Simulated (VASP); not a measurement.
# Mg6BeNb (P4/mmm) in VASP: a series of runs, part 2 of 2

VASP 6.6.1.

## 3. Single point, PBE (Ba replaced by Be, lengths x 0.942, strained)

File INCAR:

```
  ALGO = Normal
  EDIFF = 1E-6
  ENCUT = 520
  GGA = PE
  ISIF = 2
  ISMEAR = 0
  LASPH = True
  LCHARG = False
  LREAL = False
  LWAVE = False
  NBANDS = 24
  NELM = 100
  PREC = Accurate
  SIGMA = 0.1
```

File KPOINTS:

```
k-points
0
Gamma
  4 4 4
```

File POSCAR:

```
Mg6BeNb
1.0
    6.1960262582      0.0000000000      0.0000000000
    0.0000000000      6.1960262582      0.0000000000
    0.0000000000      0.0000000000      4.1285216546
Be Mg Nb
1 6 1
Direct
    0.5000000000      0.5000000000      0.5000000000
    0.5000000000      0.0000000000      0.5000000000
    0.0000000000      0.5000000000      0.5000000000
    0.2154520000      0.7845480000      0.0000000000
    0.7845480000      0.2154520000      0.0000000000
    0.2154520000      0.2154520000      0.0000000000
    0.7845480000      0.7845480000      0.0000000000
    0.0000000000      0.0000000000      0.5000000000
```

Potentials or basis: VASP PAW PBE potentials, release 64 (Be, Mg, Nb_sv).

Run with:

```sh
$ cat potpaw_PBE.64/Be/POTCAR potpaw_PBE.64/Mg/POTCAR potpaw_PBE.64/Nb_sv/POTCAR > POTCAR
$ mpirun -np 1 vasp_std > vasp.out
```

OUTCAR:

```text
EDIFF = 1E-6
   ENCUT = 520
   GGA = PE
   ISIF = 2
   ISMEAR = 0
   LASPH = True
   LREAL = False
   NELM = 100
   PREC = Accurate

 ion  position               nearest neighbor table
   1  0.500  0.500  0.500-
   2  0.500  0.000  0.500-   4 3.03   5 3.03   6 3.03   7 3.03   4 3.03   5 3.03   6 3.03   7 3.03
                             8 3.10   8 3.10
   3  0.000  0.500  0.500-   4 3.03   5 3.03   6 3.03   7 3.03   4 3.03   5 3.03   6 3.03   7 3.03
                             8 3.10   8 3.10
   4  0.215  0.785  0.000-   6 2.67   7 2.67   8 2.80   8 2.80   2 3.03   2 3.03   3 3.03   3 3.03
                             7 3.53   6 3.53
   5  0.785  0.215  0.000-   6 2.67   7 2.67   8 2.80   8 2.80   2 3.03   2 3.03   3 3.03   3 3.03
                             7 3.53   6 3.53
   6  0.215  0.215  0.000-   4 2.67   5 2.67   8 2.80   8 2.80   2 3.03   2 3.03   3 3.03   3 3.03
                             5 3.53   4 3.53
   7  0.785  0.785  0.000-   4 2.67   5 2.67   8 2.80   8 2.80   2 3.03   2 3.03   3 3.03   3 3.03
                             5 3.53   4 3.53
   8  0.000  0.000  0.500-   4 2.80   5 2.80   6 2.80   7 2.80   4 2.80   5 2.80   6 2.80   7 2.80
[... 201 lines left out ...]
      1     -50.5072      2.00000
      2     -26.6431      2.00000
      3     -26.6431      2.00000
      4     -26.6252      2.00000
      5      -3.2973      2.00000
      6       0.0303      2.00000
[... 475 lines left out ...]
     23       8.1712      0.00000
     24       8.6866      0.00000

------------------------ aborting loop because EDIFF is reached ----------------------------------------

  FORCE on cell =-STRESS in cart. coord.  units (eV):
  Direction    XX          YY          ZZ          XY          YZ          ZX
  --------------------------------------------------------------------------------------
  -------------------------------------------------------------------------------------
  Total        3.5341382      3.5341382      6.4250934      0.0000000      0.0000000      0.0000000
  in kB       35.7250660     35.7250660     64.9484757      0.0000000      0.0000000      0.0000000
  external PRESSURE =      45.4662025 kB  Pullay stress =       0.0000000 kB

 VOLUME and BASIS-vectors are now :
 -----------------------------------------------------------------------------
  energy-cutoff  :      520.00
  volume of cell :      158.50
      direct lattice vectors                 reciprocal lattice vectors
     6.196026258  0.000000000  0.000000000     0.161393764  0.000000000  0.000000000
     0.000000000  6.196026258  0.000000000     0.000000000  0.161393764  0.000000000
     0.000000000  0.000000000  4.128521655     0.000000000  0.000000000  0.242217453

 POSITION                                       TOTAL-FORCE (eV/Angst)
 -----------------------------------------------------------------------------------
      3.09801      3.09801      2.06426         0.000000      0.000000      0.000000
      3.09801      0.00000      2.06426         0.000000      0.000000      0.000000
      0.00000      3.09801      2.06426         0.000000      0.000000      0.000000
      1.33495      4.86108      0.00000         1.447042     -1.447042      0.000000
      4.86108      1.33495      0.00000        -1.447042      1.447042     -0.000000
      1.33495      1.33495      0.00000         1.447042      1.447042      0.000000
      4.86108      4.86108      0.00000        -1.447042     -1.447042      0.000000
      0.00000      0.00000      2.06426         0.000000      0.000000      0.000000
 -----------------------------------------------------------------------------------
    total drift:                               -0.000000      0.000000      0.000000

  FREE ENERGIE OF THE ION-ELECTRON SYSTEM (eV)
  ---------------------------------------------------
  free  energy   TOTEN  =       -19.3020810603 eV

  energy  without entropy=      -19.2851493877  energy(sigma->0) =      -19.29361522
```

OSZICAR:

```text
N       E                     dE             d eps       ncg     rms          rms(c)
DAV:   1     0.110735257245E+03    0.11074E+03   -0.11117E+04   968   0.900E+02
DAV:   2    -0.809743364122E+01   -0.11883E+03   -0.11364E+03  1120   0.226E+02
DAV:   3    -0.199898161065E+02   -0.11892E+02   -0.11366E+02  1560   0.487E+01
DAV:   4    -0.204897334540E+02   -0.49992E+00   -0.49692E+00  1208   0.999E+00
DAV:   5    -0.205223746412E+02   -0.32641E-01   -0.32627E-01  1416   0.257E+00    0.660E+00
DAV:   6    -0.196446492154E+02    0.87773E+00   -0.39572E+00  1112   0.543E+00    0.369E+00
DAV:   7    -0.194480543456E+02    0.19659E+00   -0.18897E+00  1368   0.680E+00    0.187E+00
DAV:   8    -0.193058313719E+02    0.14222E+00   -0.66293E-01  1072   0.257E+00    0.719E-01
DAV:   9    -0.193026359174E+02    0.31955E-02   -0.36890E-02  1144   0.102E+00    0.263E-01
DAV:  10    -0.193021738134E+02    0.46210E-03   -0.27743E-03  1400   0.329E-01    0.142E-01
DAV:  11    -0.193020847837E+02    0.89030E-04   -0.39602E-04  1264   0.127E-01    0.136E-02
DAV:  12    -0.193020814363E+02    0.33473E-05   -0.38169E-05  1184   0.297E-02    0.746E-03
DAV:  13    -0.193020810603E+02    0.37606E-06   -0.25641E-06  1064   0.144E-02
   1 F= -.19302081E+02 E0= -.19293615E+02  d E =-.169317E-01
```

stdout:

```text
POSCAR found type information on POSCAR BeMgNb
 POSCAR found :  3 types and       8 ions
 scaLAPACK will be used
 LDA part: xc-table for (Slater+PW92), standard interpolation
 POSCAR, INCAR and KPOINTS ok, starting setup
 FFT: planning ... GRIDC
 FFT: planning ... GRID_SOFT
 FFT: planning ... GRID
 WAVECAR not read
 entering main loop
```

Wall time 60 s (1 thread of Intel Xeon Platinum 8259CL at 2.50GHz (Skylake/Cascade Lake), shared host); peak memory 0.29 GiB.

What came out:

| Quantity | Value |
| --- | --- |
| Free energy | -19.3021 eV |
| Pressure | 4.5 GPa |
| Largest force | 2.046 eV/Å |
| Band gap on the k mesh | zero (an odd number of electrons rules out a gap without spin polarisation) |

Forces in eV/Å, atoms in the order of the input:
```
Be   0.000  0.000  0.000
Mg   0.000  0.000  0.000
Mg   0.000  0.000  0.000
Mg   1.447 -1.447  0.000
Mg  -1.447  1.447  0.000
Mg   1.447  1.447  0.000
Mg  -1.447 -1.447  0.000
Nb   0.000  0.000  0.000
```

Stress tensor (GPa, compression positive):
```
3.57 0.00 0.00
0.00 3.57 0.00
0.00 0.00 6.49
```

Caveat: the k points lie up to 0.38 Å⁻¹ apart, too coarse for converged energies and pressures of a metal; the cell differs from its parent crystal (Ba replaced by Be, lengths x 0.942, strained); forces of over 1 eV/Å act on the atoms, so gaps and moduli don't describe the material at rest.
